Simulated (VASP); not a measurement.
# TaTi3 (Fm-3m) in VASP: single point with LDA

Aim: the single point of TaTi3 with LDA.

All numbers are computed with VASP 6.6.1; they aren't measurements. Logs are shortened: lines on timing, memory, paths and dates and some standing lists are left out, and cuts for length are marked.

**1. The cell of the first run**

Symmetry: Fm-3m, No. 225, cubic system. The conventional cell has a = 6.533 Å, b = 6.533 Å, c = 6.533 Å, α = 90.00°, β = 90.00°, γ = 90.00°. Within 3.7 Å of Ta (site symmetry m-3m) lie 14 Ti at 2.83 to 3.27 Å. Within 3.7 Å of Ti (site symmetry m-3m) lie 8 Ti at 2.83 Å and 6 Ta at 3.27 Å. Within 3.7 Å of Ti (site symmetry -43m) lie 10 Ti at 2.83 to 3.27 Å and 4 Ta at 2.83 Å.

**2. Single point, LDA**

Input file INCAR:

```
PREC = Accurate
ENCUT = 500
EDIFF = 1E-6
ISMEAR = -1
SIGMA = 0.05
LREAL = False
LASPH = True
NELM = 120
ALGO = Normal
ISIF = 2
LWAVE = False
LCHARG = False
GGA = CA
NBANDS = 32
GGA_COMPAT = False
```

Input file KPOINTS:

```
Automatic mesh
0
Gamma
  7 7 7
```

Input file POSCAR:

```
TaTi3
1.0
    0.0000000000      3.2665280000      3.2665280000
    3.2665280000      0.0000000000      3.2665280000
    3.2665280000      3.2665280000      0.0000000000
Ta Ti
1 3
Direct
    0.0000000000      0.0000000000      0.0000000000
    0.5000000000      0.5000000000      0.5000000000
    0.7500000000      0.7500000000      0.7500000000
    0.2500000000      0.2500000000      0.2500000000
```

Potentials or basis: VASP PAW LDA potentials, release 64 (Ta_pv, Ti_sv).

The run is started by

```
> cat potpaw_LDA.64/Ta_pv/POTCAR potpaw_LDA.64/Ti_sv/POTCAR > POTCAR
> mpirun -np 1 vasp_std > vasp.out
```

OUTCAR:

```text
PREC = Accurate
   ENCUT = 500
   EDIFF = 1E-6
   ISMEAR = -1
   LREAL = False
   LASPH = True
   NELM = 120
   ISIF = 2
   GGA = CA

 ion  position               nearest neighbor table
   1  0.000  0.000  0.000-   3 2.83   3 2.83   3 2.83   3 2.83   4 2.83   4 2.83   4 2.83   4 2.83

   2  0.500  0.500  0.500-   4 2.83   4 2.83   4 2.83   3 2.83   4 2.83   3 2.83   3 2.83   3 2.83

   3  0.750  0.750  0.750-   2 2.83   2 2.83   2 2.83   1 2.83   2 2.83   1 2.83   1 2.83   1 2.83

   4  0.250  0.250  0.250-   1 2.83   1 2.83   1 2.83   1 2.83   2 2.83   2 2.83   2 2.83   2 2.83

  LATTYP: Found a face centered cubic cell.
 ALAT       =     6.5330560000

  Lattice vectors:

 A1 = (   0.0000000000,   3.2665280000,   3.2665280000)
 A2 = (   3.2665280000,   0.0000000000,   3.2665280000)
 A3 = (   3.2665280000,   3.2665280000,   0.0000000000)

Analysis of symmetry for initial positions (statically):
=====================================================================
 Subroutine PRICEL returns:
 Original cell was already a primitive cell.

 Routine SETGRP: Setting up the symmetry group for a
 face centered cubic supercell.

 Subroutine GETGRP returns: Found 48 space group operations
 (whereof 48 operations were pure point group operations)
 out of a pool of 48 trial point group operations.

The static configuration has the point symmetry O_h .

Analysis of symmetry for dynamics (positions and initial velocities):
=====================================================================
 Subroutine PRICEL returns:
 Original cell was already a primitive cell.

 Routine SETGRP: Setting up the symmetry group for a
 face centered cubic supercell.

 Subroutine GETGRP returns: Found 48 space group operations
 (whereof 48 operations were pure point group operations)
 out of a pool of 48 trial point group operations.

The dynamic configuration has the point symmetry O_h .

 Subroutine INISYM returns: Found 48 space group operations
 (whereof 48 operations are pure point group operations),
 and found     1 'primitive' translations

----------------------------------------------------------------------------------------

                                     Primitive cell

  volume of cell :      69.7090

  direct lattice vectors                    reciprocal lattice vectors
     0.000000000  3.266528000  3.266528000    -0.153067722  0.153067722  0.153067722
     3.266528000  0.000000000  3.266528000     0.153067722 -0.153067722  0.153067722
     3.266528000  3.266528000  0.000000000     0.153067722  0.153067722 -0.153067722

  length of vectors
     4.619568199  4.619568199  4.619568199     0.265121072  0.265121072  0.265121072

  position of ions in fractional coordinates (direct lattice)
     0.000000000  0.000000000  0.000000000
     0.500000000  0.500000000  0.500000000
     0.750000000  0.750000000  0.750000000
     0.250000000  0.250000000  0.250000000

  ion indices of the primitive-cell ions
   primitive index   ion index
                 1           1
                 2           2
                 3           3
                 4           4

----------------------------------------------------------------------------------------

 KPOINTS: Automatic mesh

Automatic generation of k-mesh.
 Grid dimensions read from file:
 generate k-points for:    7    7    7

 Generating k-lattice:

  Cartesian coordinates                     Fractional coordinates (reciprocal lattice)
    -0.021866817  0.021866817  0.021866817     0.142857143  0.000000000  0.000000000
     0.021866817 -0.021866817  0.021866817     0.000000000  0.142857143  0.000000000
     0.021866817  0.021866817 -0.021866817     0.000000000  0.000000000  0.142857143

  Length of vectors
     0.037874439  0.037874439  0.037874439

  Shift w.r.t. Gamma in fractional coordinates (k-lattice)
     0.000000000  0.000000000  0.000000000

 Subroutine IBZKPT returns following result:
 ===========================================

 Found     20 irreducible k-points:

 Following reciprocal coordinates:
            Coordinates               Weight
  0.000000  0.000000  0.000000      1.000000
  0.142857  0.000000  0.000000      8.000000
  0.285714  0.000000  0.000000      8.000000
  0.428571  0.000000  0.000000      8.000000
  0.142857  0.142857  0.000000      6.000000
  0.285714  0.142857  0.000000     24.000000
[... 12 lines left out ...]
 -0.428571  0.428571  0.142857     24.000000
 -0.285714  0.428571  0.142857     24.000000
   k-points           NKPTS =     20   k-points in BZ     NKDIM =     20   number of bands    NBANDS=     32
   number of dos      NEDOS =    301   number of ions     NIONS =      4
   total plane-waves  NPLWV =  46656
   dimension x,y,z NGX =    36 NGY =   36 NGZ =   36
   dimension x,y,z NGXF=    72 NGYF=   72 NGZF=   72
   ions per type =               1   3
   NGX,Y,Z   is equivalent  to a cutoff of  12.96, 12.96, 12.96 a.u.
   NGXF,Y,Z  is equivalent  to a cutoff of  25.91, 25.91, 25.91 a.u.
 SYSTEM =  unknown system
   PREC   = accura    normal or accurate (medium, high low for compatibility)
   ISTART =      0    job   : 0-new  1-cont  2-samecut
   ICHARG =      2    charge: 1-file 2-atom 10-const
   ISPIN  =      1    spin polarized calculation?
   LNONCOLLINEAR =      F non collinear calculations
   LSORBIT =      F    spin-orbit coupling
   LASPH  =      T    aspherical Exc in radial PAW
   ENCUT  =  500.0 eV  36.75 Ry    6.06 a.u.   8.42  8.42  8.42*2*pi/ulx,y,z
   NELM   =    120;   NELMIN=  2; NELMDL= -5     # of ELM steps
   EDIFF  = 0.1E-05   stopping-criterion for ELM
   LREAL  =      F    real-space projection
   EDIFFG = 0.1E-04   stopping-criterion for IOM
   NSW    =      0    number of steps for IOM
   IBRION =     -1    ionic relax: 0-MD 1-quasi-New 2-CG
   NFREE  =      0    steps in history (QN), initial steepest desc. (CG)
   ISIF   =      2    stress and relaxation
   ISYM   =      2    0-nonsym 1-usesym 2-fastsym
   POTIM  = 0.5000    time-step for ionic-motion
   TEBEG  =    0.0;   TEEND  =   0.0 temperature during run
   PSTRESS=    0.0 pullay stress
   NELECT =      47.0000    total number of electrons
   NUPDOWN=      -1.0000    fix difference up-down
   EMIN   =  10.00;   EMAX   =-10.00  energy-range for DOS
   EFERMI =   0.00;   METHOD = LEGACY
   ISMEAR =    -1;   SIGMA  =   0.05  broadening in eV -4-tet -1-fermi 0-gaus
   EFERMI_NEDOS =   21; number of points for ismear=-14 and -15
   IALGO  =     38    algorithm
   IMIX   =      4    mixing-type and parameters
     AMIX     =   0.40;   BMIX     =  1.00
     AMIX_MAG =   1.60;   BMIX_MAG =  1.00
  volume/ion in A,a.u.               =      17.43       117.60
  Fermi-wavevector in a.u.,A,eV,Ry     =   1.435526  2.712751 28.038001  2.060735
  Thomas-Fermi vector in A             =   2.554815
   LORBIT       =      0    0 simple, 1 ext, 2 COOP (PROOUT), +10 PAW based schemes
   GGA     = CA    functional components
   LHFCALC =     F    Hartree Fock is set to
   AEXX    =    0.0000 exact exchange contribution
   IVDW    =     0    specifies the selected vdW correction
   LEPSILON=     F    determine dielectric tensor
   LRPA    =     F    only Hartree local field effects (RPA)
 non-spin polarized calculation
  energy-cutoff  :      500.00
  volume of cell :       69.71
 maximum number of plane-waves:      1807
 NGX is ok and might be reduce to    36
   NGX = 17   NGY = 17   NGZ = 17

 number of electron      46.9999990 magnetization

 Free energy of the ion-electron system (eV)
  ---------------------------------------------------
  ext. energy  EPLUGINS =         0.00000000
  ---------------------------------------------------
  free energy    TOTEN  =       -38.04245592 eV

  energy without entropy =      -37.95929310  energy(sigma->0) =      -38.00087451

 E-fermi :   7.2696     XC(G=0): -12.0811

 val. band max:        7.2641642836   @ k =  -0.4286   0.2857   0.1429
 cond. band min:       7.2700629038   @ k =  -0.2857   0.4286   0.1429
 fundamental gap:      0.0058986202
 Fermi energy:         7.2695532147

 k-point     1 :       0.0000    0.0000    0.0000
  band No.  band energies     occupation
      1     -48.5889      2.00000
      2     -48.3119      2.00000
      3     -48.3076      2.00000
      4     -26.2678      2.00000
      5     -26.2678      2.00000
      6     -26.2678      2.00000
[... 24 lines left out ...]
     31      10.4540      0.00000
     32      11.3960      0.00000

 k-point     2 :       0.1429    0.0000    0.0000
  band No.  band energies     occupation
      1     -48.5853      2.00000
      2     -48.3141      2.00000
      3     -48.3091      2.00000
      4     -26.2716      2.00000
      5     -26.2716      2.00000
      6     -26.2699      2.00000
[... 24 lines left out ...]
     31      10.4243      0.00000
     32      10.6879      0.00000

 k-point     3 :       0.2857    0.0000    0.0000
  band No.  band energies     occupation
      1     -48.5769      2.00000
      2     -48.3190      2.00000
      3     -48.3130      2.00000
      4     -26.2799      2.00000
      5     -26.2799      2.00000
      6     -26.2718      2.00000
[... 24 lines left out ...]
     31      10.3350      0.00000
     32      10.3350      0.00000

 k-point     4 :       0.4286    0.0000    0.0000
  band No.  band energies     occupation
      1     -48.5699      2.00000
      2     -48.3231      2.00000
      3     -48.3163      2.00000
      4     -26.2865      2.00000
      5     -26.2865      2.00000
      6     -26.2679      2.00000
[... 514 lines left out ...]
     31       9.8493      0.00000
     32      10.2872      0.00000

 k-point    19 :      -0.4286    0.4286    0.1429
  band No.  band energies     occupation
      1     -48.5630      2.00000
      2     -48.3267      2.00000
      3     -48.3198      2.00000
      4     -26.3176      2.00000
      5     -26.3110      2.00000
      6     -26.2564      2.00000
[... 24 lines left out ...]
     31       9.8872      0.00000
     32      10.1088      0.00000

 k-point    20 :      -0.2857    0.4286    0.1429
  band No.  band energies     occupation
      1     -48.5624      2.00000
      2     -48.3246      2.00000
      3     -48.3226      2.00000
      4     -26.3127      2.00000
      5     -26.2922      2.00000
      6     -26.2756      2.00000
[... 24 lines left out ...]
     31       9.7919      0.00000
     32      10.5765      0.00000

------------------------ aborting loop because EDIFF is reached ----------------------------------------

  FORCE on cell =-STRESS in cart. coord.  units (eV):
  Direction    XX          YY          ZZ          XY          YZ          ZX
  --------------------------------------------------------------------------------------
  -------------------------------------------------------------------------------------
  Total       -4.1890759     -4.1890759     -4.1890759     -0.0000000      0.0000000      0.0000000
  in kB      -96.2807944    -96.2807944    -96.2807944     -0.0000000      0.0000000      0.0000000
  external PRESSURE =     -96.2807944 kB  Pullay stress =       0.0000000 kB

 VOLUME and BASIS-vectors are now :
 -----------------------------------------------------------------------------
  energy-cutoff  :      500.00
  volume of cell :       69.71
      direct lattice vectors                 reciprocal lattice vectors
     0.000000000  3.266528000  3.266528000    -0.153067722  0.153067722  0.153067722
     3.266528000  0.000000000  3.266528000     0.153067722 -0.153067722  0.153067722
     3.266528000  3.266528000  0.000000000     0.153067722  0.153067722 -0.153067722

 POSITION                                       TOTAL-FORCE (eV/Angst)
 -----------------------------------------------------------------------------------
      0.00000      0.00000      0.00000         0.000000      0.000000      0.000000
      3.26653      3.26653      3.26653         0.000000      0.000000      0.000000
      4.89979      4.89979      4.89979        -0.000000     -0.000000     -0.000000
      1.63326      1.63326      1.63326         0.000000      0.000000      0.000000
 -----------------------------------------------------------------------------------
    total drift:                                0.000000      0.000000      0.000000

  FREE ENERGIE OF THE ION-ELECTRON SYSTEM (eV)
  ---------------------------------------------------
  free  energy   TOTEN  =       -38.0424559239 eV

  energy  without entropy=      -37.9592931031  energy(sigma->0) =      -38.00087451
```

Run time: 92 s. Hardware: 1 thread of Intel Xeon 8259CL, shared host; peak memory 0.19 GiB.

Results:

| Quantity | Value |
| --- | --- |
| Free energy | -38.0425 eV |
| Pressure | -9.6 GPa |
| Band gap on the k mesh | zero (an odd number of electrons rules out a gap without spin polarisation) |

Caveat: the cell stands under tension; spin-orbit coupling is left out, which moves the levels of the heavy elements.
